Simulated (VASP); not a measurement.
# Hg4Pt (Im-3m) in VASP: notebook

Runs on Hg4Pt. Level: PBEsol. Tasks: single point.

Everything below comes from runs of VASP 6.6.1. Logs are shortened: lines on timing, memory, paths and dates and some standing lists are left out, and cuts for length are marked.

### Step 1. The cell of the first run

Symmetry: Im-3m, No. 229, cubic system. Conventional cell: a = 5.970 Å, b = 5.970 Å, c = 5.970 Å, α = 90.00°, β = 90.00°, γ = 90.00°. Hg (site symmetry -3m) has 2 Pt at 2.59 Å and 6 Hg at 2.98 Å within 3.4 Å. Pt (site symmetry m-3m) has 8 Hg at 2.59 Å within 3.4 Å.

### Step 2. Single point, PBEsol (21.28 Å³/atom)

INCAR

```
PREC = Accurate
ENCUT = 520
EDIFF = 1E-6
ISMEAR = 0
SIGMA = 0.1
LREAL = False
LASPH = True
NELM = 80
ALGO = Fast
ISIF = 2
LWAVE = False
LCHARG = False
GGA = PS
NBANDS = 37
```

KPOINTS

```
regular mesh
0
Gamma
  8 8 8
```

POSCAR

```
Hg4Pt
1.0
   -2.9849769779      2.9849769779      2.9849769779
    2.9849769779     -2.9849769779      2.9849769779
    2.9849769779      2.9849769779     -2.9849769779
Hg Pt
4 1
Direct
    0.5000000000      0.5000000000      0.5000000000
    0.5000000000      0.0000000000      0.0000000000
    0.0000000000      0.0000000000      0.5000000000
    0.0000000000      0.5000000000      0.0000000000
    0.0000000000      0.0000000000      0.0000000000
```

Potentials or basis: VASP PAW PBE potentials, release 64 (Hg, Pt).

Started as:

```sh
cat potpaw_PBE.64/Hg/POTCAR potpaw_PBE.64/Pt/POTCAR > POTCAR
mpirun -np 1 vasp_std > vasp.out
```

OUTCAR:

```text
PREC = Accurate
   ENCUT = 520
   EDIFF = 1E-6
   ISMEAR = 0
   LREAL = False
   LASPH = True
   NELM = 80
   ISIF = 2
   GGA = PS

 ion  position               nearest neighbor table
   1  0.500  0.500  0.500-   5 2.59   5 2.59   4 2.98   2 2.98   2 2.98   4 2.98   3 2.98   3 2.98

   2  0.500  0.000  0.000-   5 2.59   5 2.59   4 2.98   1 2.98   1 2.98   3 2.98   3 2.98   4 2.98

   3  0.000  0.000  0.500-   5 2.59   5 2.59   4 2.98   1 2.98   2 2.98   4 2.98   2 2.98   1 2.98

   4  0.000  0.500  0.000-   5 2.59   5 2.59   3 2.98   1 2.98   2 2.98   3 2.98   1 2.98   2 2.98

   5  0.000  0.000  0.000-   1 2.59   2 2.59   3 2.59   4 2.59   3 2.59   4 2.59   2 2.59   1 2.59

  LATTYP: Found a body centered cubic cell.
 ALAT       =     5.9699539558

  Lattice vectors:

 A1 = (  -2.9849769779,   2.9849769779,   2.9849769779)
 A2 = (   2.9849769779,  -2.9849769779,   2.9849769779)
 A3 = (   2.9849769779,   2.9849769779,  -2.9849769779)

Analysis of symmetry for initial positions (statically):
=====================================================================
 Subroutine PRICEL returns:
 Original cell was already a primitive cell.

 Routine SETGRP: Setting up the symmetry group for a
 body centered cubic supercell.

 Subroutine GETGRP returns: Found 48 space group operations
 (whereof 48 operations were pure point group operations)
 out of a pool of 48 trial point group operations.

The static configuration has the point symmetry O_h .

Analysis of symmetry for dynamics (positions and initial velocities):
=====================================================================
 Subroutine PRICEL returns:
 Original cell was already a primitive cell.

 Routine SETGRP: Setting up the symmetry group for a
 body centered cubic supercell.

 Subroutine GETGRP returns: Found 48 space group operations
 (whereof 48 operations were pure point group operations)
 out of a pool of 48 trial point group operations.

The dynamic configuration has the point symmetry O_h .

 Subroutine INISYM returns: Found 48 space group operations
 (whereof 48 operations are pure point group operations),
 and found     1 'primitive' translations

----------------------------------------------------------------------------------------

                                     Primitive cell

  volume of cell :     106.3856

  direct lattice vectors                    reciprocal lattice vectors
    -2.984976978  2.984976978  2.984976978     0.000000000  0.167505480  0.167505480
     2.984976978 -2.984976978  2.984976978     0.167505480  0.000000000  0.167505480
     2.984976978  2.984976978 -2.984976978     0.167505480  0.167505480  0.000000000

  length of vectors
     5.170131785  5.170131785  5.170131785     0.236888521  0.236888521  0.236888521

  position of ions in fractional coordinates (direct lattice)
     0.500000000  0.500000000  0.500000000
     0.500000000  0.000000000  0.000000000
     0.000000000  0.000000000  0.500000000
     0.000000000  0.500000000  0.000000000
     0.000000000  0.000000000  0.000000000

  ion indices of the primitive-cell ions
   primitive index   ion index
                 1           1
                 2           2
                 3           3
                 4           4
                 5           5

----------------------------------------------------------------------------------------

 KPOINTS: regular mesh

Automatic generation of k-mesh.
 Grid dimensions read from file:
 generate k-points for:    8    8    8

 Generating k-lattice:

  Cartesian coordinates                     Fractional coordinates (reciprocal lattice)
     0.000000000  0.020938185  0.020938185     0.125000000  0.000000000  0.000000000
     0.020938185  0.000000000  0.020938185     0.000000000  0.125000000  0.000000000
     0.020938185  0.020938185  0.000000000     0.000000000  0.000000000  0.125000000

  Length of vectors
     0.029611065  0.029611065  0.029611065

  Shift w.r.t. Gamma in fractional coordinates (k-lattice)
     0.000000000  0.000000000  0.000000000

 Subroutine IBZKPT returns following result:
 ===========================================

 Found     29 irreducible k-points:

 Following reciprocal coordinates:
            Coordinates               Weight
  0.000000  0.000000  0.000000      1.000000
  0.125000  0.000000  0.000000     12.000000
  0.250000  0.000000  0.000000     12.000000
  0.375000  0.000000  0.000000     12.000000
  0.500000  0.000000  0.000000      6.000000
  0.125000  0.125000  0.000000     24.000000
[... 16 lines left out ...]
 -0.250000  0.250000  0.250000      6.000000
 -0.375000  0.375000  0.250000     24.000000
 [... further k-points ...]
   k-points           NKPTS =     29   k-points in BZ     NKDIM =     29   number of bands    NBANDS=     37
   number of dos      NEDOS =    301   number of ions     NIONS =      5
   total plane-waves  NPLWV =  64000
   dimension x,y,z NGX =    40 NGY =   40 NGZ =   40
   dimension x,y,z NGXF=    80 NGYF=   80 NGZF=   80
   ions per type =               4   1
   NGX,Y,Z   is equivalent  to a cutoff of  12.86, 12.86, 12.86 a.u.
   NGXF,Y,Z  is equivalent  to a cutoff of  25.72, 25.72, 25.72 a.u.
 SYSTEM =  unknown system
   PREC   = accura    normal or accurate (medium, high low for compatibility)
   ISTART =      0    job   : 0-new  1-cont  2-samecut
   ICHARG =      2    charge: 1-file 2-atom 10-const
   ISPIN  =      1    spin polarized calculation?
   LNONCOLLINEAR =      F non collinear calculations
   LSORBIT =      F    spin-orbit coupling
   LASPH  =      T    aspherical Exc in radial PAW
   ENCUT  =  520.0 eV  38.22 Ry    6.18 a.u.   9.61  9.61  9.61*2*pi/ulx,y,z
   NELM   =     80;   NELMIN=  2; NELMDL= -5     # of ELM steps
   EDIFF  = 0.1E-05   stopping-criterion for ELM
   LREAL  =      F    real-space projection
   EDIFFG = 0.1E-04   stopping-criterion for IOM
   NSW    =      0    number of steps for IOM
   IBRION =     -1    ionic relax: 0-MD 1-quasi-New 2-CG
   NFREE  =      0    steps in history (QN), initial steepest desc. (CG)
   ISIF   =      2    stress and relaxation
   ISYM   =      2    0-nonsym 1-usesym 2-fastsym
   POTIM  = 0.5000    time-step for ionic-motion
   TEBEG  =    0.0;   TEEND  =   0.0 temperature during run
   PSTRESS=    0.0 pullay stress
   NELECT =      58.0000    total number of electrons
   NUPDOWN=      -1.0000    fix difference up-down
   EMIN   =  10.00;   EMAX   =-10.00  energy-range for DOS
   EFERMI =   0.00;   METHOD = LEGACY
   ISMEAR =     0;   SIGMA  =   0.10  broadening in eV -4-tet -1-fermi 0-gaus
   EFERMI_NEDOS =   21; number of points for ismear=-14 and -15
   IALGO  =     68    algorithm
   IMIX   =      4    mixing-type and parameters
     AMIX     =   0.40;   BMIX     =  1.00
     AMIX_MAG =   1.60;   BMIX_MAG =  1.00
  volume/ion in A,a.u.               =      21.28       143.59
  Fermi-wavevector in a.u.,A,eV,Ry     =   1.337385  2.527292 24.335369  1.788599
  Thomas-Fermi vector in A             =   2.465938
   LORBIT       =      0    0 simple, 1 ext, 2 COOP (PROOUT), +10 PAW based schemes
   GGA     = PS    functional components
   LHFCALC =     F    Hartree Fock is set to
   AEXX    =    0.0000 exact exchange contribution
   IVDW    =     0    specifies the selected vdW correction
   LEPSILON=     F    determine dielectric tensor
   LRPA    =     F    only Hartree local field effects (RPA)
 non-spin polarized calculation
 RMM-DIIS sequential band-by-band and
 Gauss-broadening in eV      SIGMA  =   0.10
  energy-cutoff  :      520.00
  volume of cell :      106.39
 maximum number of plane-waves:      2916
 NGX is ok and might be reduce to    40
   NGX = 19   NGY = 19   NGZ = 19

 number of electron      58.0000004 magnetization

 Free energy of the ion-electron system (eV)
  ---------------------------------------------------
  ext. energy  EPLUGINS =         0.00000000
  ---------------------------------------------------
  free energy    TOTEN  =        -9.14359105 eV

  energy without entropy =       -9.13815989  energy(sigma->0) =       -9.14087547

 E-fermi :   4.1337     XC(G=0): -11.3694

 val. band max:        4.1297512421   @ k =  -0.2500   0.2500   0.2500
 cond. band min:       4.1769814127   @ k =   0.1250   0.0000   0.0000
 fundamental gap:      0.0472301706
 Fermi energy:         4.1336944052

 k-point     1 :       0.0000    0.0000    0.0000
  band No.  band energies     occupation
      1      -6.3162      2.00000
      2      -4.7938      2.00000
      3      -4.7938      2.00000
      4      -4.7305      2.00000
      5      -4.7305      2.00000
      6      -4.7305      2.00000
[... 29 lines left out ...]
     36       9.5988      0.00000
     37      11.3701      0.00000

 k-point     2 :       0.1250    0.0000    0.0000
  band No.  band energies     occupation
      1      -6.1748      2.00000
      2      -4.7375      2.00000
      3      -4.7110      2.00000
      4      -4.6875      2.00000
      5      -4.6616      2.00000
      6      -4.6140      2.00000
[... 29 lines left out ...]
     36      10.0879      0.00000
     37      11.5794      0.00000

 k-point     3 :       0.2500    0.0000    0.0000
  band No.  band energies     occupation
      1      -5.8109      2.00000
      2      -4.6106      2.00000
      3      -4.5261      2.00000
      4      -4.4758      2.00000
      5      -4.4688      2.00000
      6      -4.2837      2.00000
[... 29 lines left out ...]
     36      10.9561      0.00000
     37      11.5279      0.00000

 k-point     4 :       0.3750    0.0000    0.0000
  band No.  band energies     occupation
      1      -5.4508      2.00000
      2      -4.3629      2.00000
      3      -4.3259      2.00000
      4      -4.2546      2.00000
      5      -4.0913      2.00000
      6      -3.8022      2.00000
[... 29 lines left out ...]
     36      10.5465      0.00000
     37      10.7535      0.00000
[... 683 lines left out ...]
      1      -4.7262      2.00000
      2      -3.8772      2.00000
      3      -3.8772      2.00000
      4      -3.8772      2.00000
      5      -3.6468      2.00000
      6      -3.6468      2.00000
[... 29 lines left out ...]
     36      10.1870      0.00000
     37      11.0725      0.00000

 k-point    23 :      -0.2500    0.2500    0.2500
  band No.  band energies     occupation
      1      -5.3329      2.00000
      2      -4.4830      2.00000
      3      -4.4830      2.00000
      4      -4.4606      2.00000
      5      -4.1177      2.00000
      6      -3.9673      2.00000
[... 29 lines left out ...]
     36      11.8836      0.00000
     37      11.8836      0.00000

 k-point    24 :      -0.3750    0.3750    0.2500
  band No.  band energies     occupation
      1      -4.9719      2.00000
      2      -4.3774      2.00000
      3      -4.3304      2.00000
      4      -4.2913      2.00000
      5      -3.8902      2.00000
      6      -3.8153      2.00000
[... 29 lines left out ...]
     36      13.1423      0.00000
     37      13.2265      0.00000

 [... further k-points ...]

------------------------ aborting loop because EDIFF is reached ----------------------------------------

  FORCE on cell =-STRESS in cart. coord.  units (eV):
  Direction    XX          YY          ZZ          XY          YZ          ZX
  --------------------------------------------------------------------------------------
  -------------------------------------------------------------------------------------
  Total       10.7753285     10.7753285     10.7753285      0.0000000     -0.0000000      0.0000000
  in kB      162.2774418    162.2774418    162.2774418      0.0000000     -0.0000000      0.0000000
  external PRESSURE =     162.2774418 kB  Pullay stress =       0.0000000 kB

 VOLUME and BASIS-vectors are now :
 -----------------------------------------------------------------------------
  energy-cutoff  :      520.00
  volume of cell :      106.39
      direct lattice vectors                 reciprocal lattice vectors
    -2.984976978  2.984976978  2.984976978     0.000000000  0.167505480  0.167505480
     2.984976978 -2.984976978  2.984976978     0.167505480  0.000000000  0.167505480
     2.984976978  2.984976978 -2.984976978     0.167505480  0.167505480  0.000000000

 POSITION                                       TOTAL-FORCE (eV/Angst)
 -----------------------------------------------------------------------------------
      1.49249      1.49249      1.49249        -0.000000     -0.000000     -0.000000
     -1.49249      1.49249      1.49249        -0.000000     -0.000000     -0.000000
      1.49249      1.49249     -1.49249        -0.000000      0.000000     -0.000000
      1.49249     -1.49249      1.49249         0.000000      0.000000      0.000000
      0.00000      0.00000      0.00000         0.000000     -0.000000      0.000000
 -----------------------------------------------------------------------------------
    total drift:                                0.000000     -0.000000      0.000000

  FREE ENERGIE OF THE ION-ELECTRON SYSTEM (eV)
  ---------------------------------------------------
  free  energy   TOTEN  =        -9.1435910462 eV

  energy  without entropy=       -9.1381598948  energy(sigma->0) =       -9.14087547
```

It took 48 s on 1 thread of Intel Xeon 6975P-C (Granite Rapids), shared host; peak memory 0.29 GiB.

Results:

```
Free energy            : -9.1436 eV
Pressure               : 16.2 GPa
Band gap on the k mesh : zero (bands 29 and 30 overlap by 0.76 eV)
```

Caveat: the cell stands under pressure; the PAW data sets were made with another functional, which shifts forces and pressure a little; spin-orbit coupling is left out, which moves the levels of the heavy elements.

### Step 3. Single point, PBEsol (22.00 Å³/atom)

This run uses another cell than the first one, of 22.00 Å³/atom.

INCAR

```
SYSTEM = Hg4Pt
  PREC = Accurate
  ENCUT = 520
  EDIFF = 1E-6
  ISMEAR = 0
  SIGMA = 0.1
  LREAL = .FALSE.
  LASPH = .TRUE.
  NELM = 80
  ALGO = Fast
  ISIF = 2
  LWAVE = .FALSE.
  LCHARG = .FALSE.
  GGA = PS
  NBANDS = 37
```

KPOINTS

```
regular mesh
0
G
  8 8 8
  0 0 0
```

Edit POSCAR of step 2 so:

```diff
@@ -2,5 +2,5 @@
 1.0
-   -2.9849769779      2.9849769779      2.9849769779
-    2.9849769779     -2.9849769779      2.9849769779
-    2.9849769779      2.9849769779     -2.9849769779
+   -3.0185188526      3.0185188526      3.0185188526
+    3.0185188526     -3.0185188526      3.0185188526
+    3.0185188526      3.0185188526     -3.0185188526
 Hg Pt
```

Potentials or basis: VASP PAW PBE potentials, release 64 (Hg, Pt).

Started as:

```sh
cat potpaw_PBE.64/Hg/POTCAR potpaw_PBE.64/Pt/POTCAR > POTCAR
mpirun -np 1 vasp_std > vasp.out
```

It took 46 s on 1 thread of Intel Xeon 6975P-C (Granite Rapids), shared host; peak memory 0.29 GiB.

Results (log left out):

| Property | Result |
| --- | --- |
| Free energy | -9.4525 eV |
| Pressure | 11.0 GPa |
| Band gap on the k mesh | zero (bands 29 and 30 overlap by 0.72 eV) |

Levels at points of the mesh, in eV from the Fermi level:
```tsv
k point	band 25	band 26	band 27	band 28	band 29	band 30	band 31	band 32	band 33	band 34
(0.00, 0.00, 0.00)	-2.22	-2.22	-0.10	-0.10	-0.10	0.98	0.98	0.98	2.35	2.35
(0.50, 0.00, 0.00)	-3.39	-2.68	-2.57	-2.32	0.08	1.05	1.42	3.79	4.83	5.18
(0.50, 0.50, 0.50)	-4.04	-4.04	-3.41	-3.41	-3.41	-0.59	-0.59	3.67	5.52	5.52
```

Caveat: the cell stands under pressure; the PAW data sets were made with another functional, which shifts forces and pressure a little; spin-orbit coupling is left out, which moves the levels of the heavy elements.

(Part 1 of 2 ends here.)

The gap in the log of VASP goes by the Fermi energy; the results here count the filled bands.